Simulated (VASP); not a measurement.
# Na3In (I4/mmm) in VASP: single point with PBEsol

Aim: the single point of Na3In with PBEsol.

All numbers are computed with VASP 6.6.1; they aren't measurements. Logs are shortened: lines on timing, memory, paths and dates and some standing lists are left out, and cuts for length are marked.

## 1. The cell of the first run

The structure is tetragonal, space group I4/mmm (No. 139). Conventional cell: a = 4.859 Å, b = 4.859 Å, c = 9.838 Å, α = 90.00°, β = 90.00°, γ = 90.00°. Na (site symmetry -4m2) has 8 Na at 3.44 to 3.46 Å and 4 In at 3.46 Å within 4.5 Å. Na (site symmetry 4/mmm) has 4 In at 3.44 Å and 8 Na at 3.46 Å within 4.5 Å. In (site symmetry 4/mmm) has 12 Na at 3.44 to 3.46 Å within 4.5 Å.

## 2. Single point, PBEsol

Contents of INCAR:

```
SYSTEM = Na3In
ALGO     = Normal         ! electronic algorithm
EDIFF    = 1E-7           ! SCF threshold, eV
ENCUT    = 520            ! plane-wave cutoff, eV
GGA      = PS             ! functional
ISIF     = 2              ! what is computed and relaxed
ISMEAR   = 1              ! smearing method
LASPH    = .True.         ! aspherical terms in the spheres
LCHARG   = .False.        ! write CHGCAR
LREAL    = .False.        ! projectors in reciprocal space
LWAVE    = .False.        ! write WAVECAR
NBANDS   = 25             ! bands
NELM     = 80             ! most SCF steps
PREC     = Accurate       ! precision mode
SIGMA    = 0.15           ! smearing width, eV
```

Contents of KPOINTS:

```
k-points
0
Gamma
  8 8 8
  0 0 0
```

Contents of POSCAR:

```
Na3In
1.0
    6.0003988856      0.0000001638      0.0000001998
    2.0650327843      5.6338642499      0.0000001998
   -4.0327159494     -2.8169322867      3.4361142807
Na In
3 1
Direct
    0.7500000000      0.2500000000      0.5000000000
    0.2500000000      0.7500000000      0.5000000000
    0.5000000000      0.5000000000      0.0000000000
    0.0000000000      0.0000000000      0.0000000000
```

Potentials or basis: VASP PAW PBE potentials, release 64 (Na_pv, In_d).

Run with:

```bash
$ cat potpaw_PBE.64/Na_pv/POTCAR potpaw_PBE.64/In_d/POTCAR > POTCAR
$ mpirun -np 1 vasp_std > vasp.out
```

OUTCAR:

```text
SYSTEM = Na3In
   EDIFF = 1E-7
   ENCUT = 520
   GGA = PS
   ISIF = 2
   ISMEAR = 1
   LASPH = .True.
   LREAL = .False.
   NELM = 80
   PREC = Accurate

 ion  position               nearest neighbor table
   1  0.750  0.250  0.500-
   2  0.250  0.750  0.500-
   3  0.500  0.500  0.000-
   4  0.000  0.000  0.000-

  LATTYP: Found a body centered tetragonal cell.
 ALAT       =     4.8593997002
 C/A-ratio  =     2.0245860886

  Lattice vectors:

 A1 = (   6.0003988856,   0.0000001638,   0.0000001998)
 A2 = (   2.0650327843,   5.6338642499,   0.0000001998)
 A3 = (  -4.0327159494,  -2.8169322867,   3.4361142807)

Analysis of symmetry for initial positions (statically):
=====================================================================
 Subroutine PRICEL returns:
 Original cell was already a primitive cell.

 Routine SETGRP: Setting up the symmetry group for a
 body centered tetragonal supercell.

 Subroutine GETGRP returns: Found 16 space group operations
 (whereof 16 operations were pure point group operations)
 out of a pool of 16 trial point group operations.

The static configuration has the point symmetry D_4h.

Analysis of symmetry for dynamics (positions and initial velocities):
=====================================================================
 Subroutine PRICEL returns:
 Original cell was already a primitive cell.

 Routine SETGRP: Setting up the symmetry group for a
 body centered tetragonal supercell.

 Subroutine GETGRP returns: Found 16 space group operations
 (whereof 16 operations were pure point group operations)
 out of a pool of 16 trial point group operations.

The dynamic configuration has the point symmetry D_4h.

 Subroutine INISYM returns: Found 16 space group operations
 (whereof 16 operations are pure point group operations),
 and found     1 'primitive' translations

----------------------------------------------------------------------------------------

                                     Primitive cell

  volume of cell :     116.1593

  direct lattice vectors                    reciprocal lattice vectors
     6.000398886  0.000000164  0.000000200     0.166655584 -0.061085830  0.145513200
     2.065032784  5.633864250  0.000000200    -0.000000010  0.177498063  0.145513200
    -4.032715949 -2.816932287  3.436114281    -0.000000010 -0.000000007  0.291026392

  length of vectors
     6.000398886  6.000398886  6.000398886     0.229520487  0.229520487  0.291026392

  position of ions in fractional coordinates (direct lattice)
     0.750000000  0.250000000  0.500000000
     0.250000000  0.750000000  0.500000000
     0.500000000  0.500000000  0.000000000
     0.000000000  0.000000000  0.000000000

  ion indices of the primitive-cell ions
   primitive index   ion index
                 1           1
                 2           2
                 3           3
                 4           4

----------------------------------------------------------------------------------------

 KPOINTS: k-points

Automatic generation of k-mesh.
 Grid dimensions read from file:
 generate k-points for:    8    8    8

 Generating k-lattice:

  Cartesian coordinates                     Fractional coordinates (reciprocal lattice)
     0.020831948 -0.007635729  0.018189150     0.125000000  0.000000000 -0.000000000
    -0.000000001  0.022187258  0.018189150    -0.000000000  0.125000000 -0.000000000
    -0.000000001 -0.000000001  0.036378299     0.000000000  0.000000000  0.125000000

  Length of vectors
     0.028690061  0.028690061  0.036378299

  Shift w.r.t. Gamma in fractional coordinates (k-lattice)
     0.000000000  0.000000000  0.000000000

 Subroutine IBZKPT returns following result:
 ===========================================

 Found     59 irreducible k-points:

 Following reciprocal coordinates:
            Coordinates               Weight
  0.000000  0.000000  0.000000      1.000000
  0.125000  0.000000 -0.000000      8.000000
  0.250000  0.000000 -0.000000      8.000000
  0.375000  0.000000  0.000000      8.000000
  0.500000  0.000000 -0.000000      4.000000
  0.125000  0.125000  0.000000      8.000000
[... 16 lines left out ...]
  0.250000  0.125000  0.125000     16.000000
  0.375000  0.125000  0.125000      8.000000
 [... further k-points ...]
   k-points           NKPTS =     59   k-points in BZ     NKDIM =     59   number of bands    NBANDS=     25
   number of dos      NEDOS =    301   number of ions     NIONS =      4
   total plane-waves  NPLWV = 110592
   dimension x,y,z NGX =    48 NGY =   48 NGZ =   48
   dimension x,y,z NGXF=    96 NGYF=   96 NGZF=   96
   ions per type =               3   1
   NGX,Y,Z   is equivalent  to a cutoff of  13.30, 13.30, 13.30 a.u.
   NGXF,Y,Z  is equivalent  to a cutoff of  26.60, 26.60, 26.60 a.u.
 SYSTEM =  Na3In
   PREC   = accura    normal or accurate (medium, high low for compatibility)
   ISTART =      0    job   : 0-new  1-cont  2-samecut
   ICHARG =      2    charge: 1-file 2-atom 10-const
   ISPIN  =      1    spin polarized calculation?
   LNONCOLLINEAR =      F non collinear calculations
   LSORBIT =      F    spin-orbit coupling
   LASPH  =      T    aspherical Exc in radial PAW
   ENCUT  =  520.0 eV  38.22 Ry    6.18 a.u.  11.16 11.16 11.16*2*pi/ulx,y,z
   NELM   =     80;   NELMIN=  2; NELMDL= -5     # of ELM steps
   EDIFF  = 0.1E-06   stopping-criterion for ELM
   LREAL  =      F    real-space projection
   EDIFFG = 0.1E-05   stopping-criterion for IOM
   NSW    =      0    number of steps for IOM
   IBRION =     -1    ionic relax: 0-MD 1-quasi-New 2-CG
   NFREE  =      0    steps in history (QN), initial steepest desc. (CG)
   ISIF   =      2    stress and relaxation
   ISYM   =      2    0-nonsym 1-usesym 2-fastsym
   POTIM  = 0.5000    time-step for ionic-motion
   TEBEG  =    0.0;   TEEND  =   0.0 temperature during run
   PSTRESS=    0.0 pullay stress
   NELECT =      34.0000    total number of electrons
   NUPDOWN=      -1.0000    fix difference up-down
   EMIN   =  10.00;   EMAX   =-10.00  energy-range for DOS
   EFERMI =   0.00;   METHOD = LEGACY
   ISMEAR =     1;   SIGMA  =   0.15  broadening in eV -4-tet -1-fermi 0-gaus
   EFERMI_NEDOS =   21; number of points for ismear=-14 and -15
   IALGO  =     38    algorithm
   IMIX   =      4    mixing-type and parameters
     AMIX     =   0.40;   BMIX     =  1.00
     AMIX_MAG =   1.60;   BMIX_MAG =  1.00
  volume/ion in A,a.u.               =      29.04       195.97
  Fermi-wavevector in a.u.,A,eV,Ry     =   1.086967  2.054070 16.075251  1.181498
  Thomas-Fermi vector in A             =   2.223116
   LORBIT       =      0    0 simple, 1 ext, 2 COOP (PROOUT), +10 PAW based schemes
   GGA     = PS    functional components
   LHFCALC =     F    Hartree Fock is set to
   AEXX    =    0.0000 exact exchange contribution
   IVDW    =     0    specifies the selected vdW correction
   LEPSILON=     F    determine dielectric tensor
   LRPA    =     F    only Hartree local field effects (RPA)
 non-spin polarized calculation
 Methfessel and Paxton  Order N= 1 SIGMA  =   0.15
  energy-cutoff  :      520.00
  volume of cell :      116.16
 maximum number of plane-waves:      3158
 NGX is ok and might be reduce to    48
   NGX = 23   NGY = 23   NGZ = 23

 number of electron      34.0000004 magnetization

 Free energy of the ion-electron system (eV)
  ---------------------------------------------------
  ext. energy  EPLUGINS =         0.00000000
  ---------------------------------------------------
  free energy    TOTEN  =        -7.35369960 eV

  energy without entropy =       -7.34626555  energy(sigma->0) =       -7.35122158

 E-fermi :   2.0564     XC(G=0):  -7.8671

 val. band max:        2.0422805468   @ k =  -0.3750   0.5000   0.3750
 cond. band min:       2.0600673145   @ k =  -0.3750   0.3750   0.0000
 fundamental gap:      0.0177867677
 Fermi energy:         2.0564039978

 k-point     1 :       0.0000    0.0000    0.0000
  band No.  band energies     occupation
      1     -22.3906      2.00000
      2     -22.3418      2.00000
      3     -22.3418      2.00000
      4     -22.2909      2.00000
      5     -22.2909      2.00000
      6     -22.2496      2.00000
[... 17 lines left out ...]
     24       5.9559      0.00000
     25       8.1746      0.00000

 k-point     2 :       0.1250    0.0000   -0.0000
  band No.  band energies     occupation
      1     -22.3904      2.00000
      2     -22.3424      2.00000
      3     -22.3420      2.00000
      4     -22.2892      2.00000
      5     -22.2890      2.00000
      6     -22.2516      2.00000
[... 17 lines left out ...]
     24       6.8142      0.00000
     25       8.3897      0.00000

 k-point     3 :       0.2500    0.0000   -0.0000
  band No.  band energies     occupation
      1     -22.3898      2.00000
      2     -22.3436      2.00000
      3     -22.3426      2.00000
      4     -22.2844      2.00000
      5     -22.2841      2.00000
      6     -22.2568      2.00000
[... 17 lines left out ...]
     24       7.4654      0.00000
     25       8.2179      0.00000

 k-point     4 :       0.3750    0.0000    0.0000
  band No.  band energies     occupation
      1     -22.3891      2.00000
      2     -22.3447      2.00000
      3     -22.3430      2.00000
      4     -22.2777      2.00000
      5     -22.2775      2.00000
      6     -22.2636      2.00000
[... 17 lines left out ...]
     24       7.5460      0.00000
     25       8.7753      0.00000
[... 477 lines left out ...]
 k-point    22 :       0.1250    0.1250    0.1250
  band No.  band energies     occupation
      1     -22.3902      2.00000
      2     -22.3444      2.00000
      3     -22.3429      2.00000
      4     -22.2911      2.00000
      5     -22.2731      2.00000
      6     -22.2686      2.00000
[... 17 lines left out ...]
     24       8.5542      0.00000
     25       9.1062      0.00000

 k-point    23 :       0.2500    0.1250    0.1250
  band No.  band energies     occupation
      1     -22.3899      2.00000
      2     -22.3449      2.00000
      3     -22.3437      2.00000
      4     -22.2903      2.00000
      5     -22.2810      2.00000
      6     -22.2602      2.00000
[... 17 lines left out ...]
     24       8.5116      0.00000
     25       9.9035      0.00000

 k-point    24 :       0.3750    0.1250    0.1250
  band No.  band energies     occupation
      1     -22.3898      2.00000
      2     -22.3450      2.00000
      3     -22.3441      2.00000
      4     -22.2886      2.00000
      5     -22.2853      2.00000
      6     -22.2537      2.00000
[... 17 lines left out ...]
     24       8.6978      0.00000
     25       9.3489      0.00000

 [... further k-points ...]
[... 5 lines left out ...]
  --------------------------------------------------------------------------------------
  -------------------------------------------------------------------------------------
  Total       -0.0739728     -0.0966653     -0.1182880      0.0309550      0.0000000      0.0000000
  in kB       -1.0203012     -1.3332969     -1.6315373      0.4269605      0.0000000      0.0000000
  external PRESSURE =      -1.3283785 kB  Pullay stress =       0.0000000 kB

 VOLUME and BASIS-vectors are now :
 -----------------------------------------------------------------------------
  energy-cutoff  :      520.00
  volume of cell :      116.16
      direct lattice vectors                 reciprocal lattice vectors
     6.000398886  0.000000164  0.000000200     0.166655584 -0.061085830  0.145513200
     2.065032784  5.633864250  0.000000200    -0.000000010  0.177498063  0.145513200
    -4.032715949 -2.816932287  3.436114281    -0.000000010 -0.000000007  0.291026392

 POSITION                                       TOTAL-FORCE (eV/Angst)
 -----------------------------------------------------------------------------------
      3.00020      0.00000      1.71806        -0.000000     -0.000000      0.000000
      1.03252      2.81693      1.71806         0.000000      0.000000     -0.000000
      4.03272      2.81693      0.00000         0.000000      0.000000      0.000000
      0.00000      0.00000      0.00000         0.000000      0.000000      0.000000
 -----------------------------------------------------------------------------------
    total drift:                               -0.000000      0.000000     -0.000000

  FREE ENERGIE OF THE ION-ELECTRON SYSTEM (eV)
  ---------------------------------------------------
  free  energy   TOTEN  =        -7.3536995998 eV

  energy  without entropy=       -7.3462655460  energy(sigma->0) =       -7.35122158
```

Wall time 5.2 min (1 thread of Intel Xeon Platinum 8375C at 2.90GHz (Ice Lake), shared host); peak memory 0.39 GiB.

Results:

| Quantity | Value |
| --- | --- |
| Free energy | -7.3537 eV |
| Pressure | -0.1 GPa |
| Band gap on the k mesh | zero (band 17 reaches 3.41 eV, above the bottom of band 18 at 1.20 eV) |

Caveat: the PAW data sets were made with another functional, which shifts forces and pressure a little; spin-orbit coupling is left out, which moves the levels of the heavy elements.
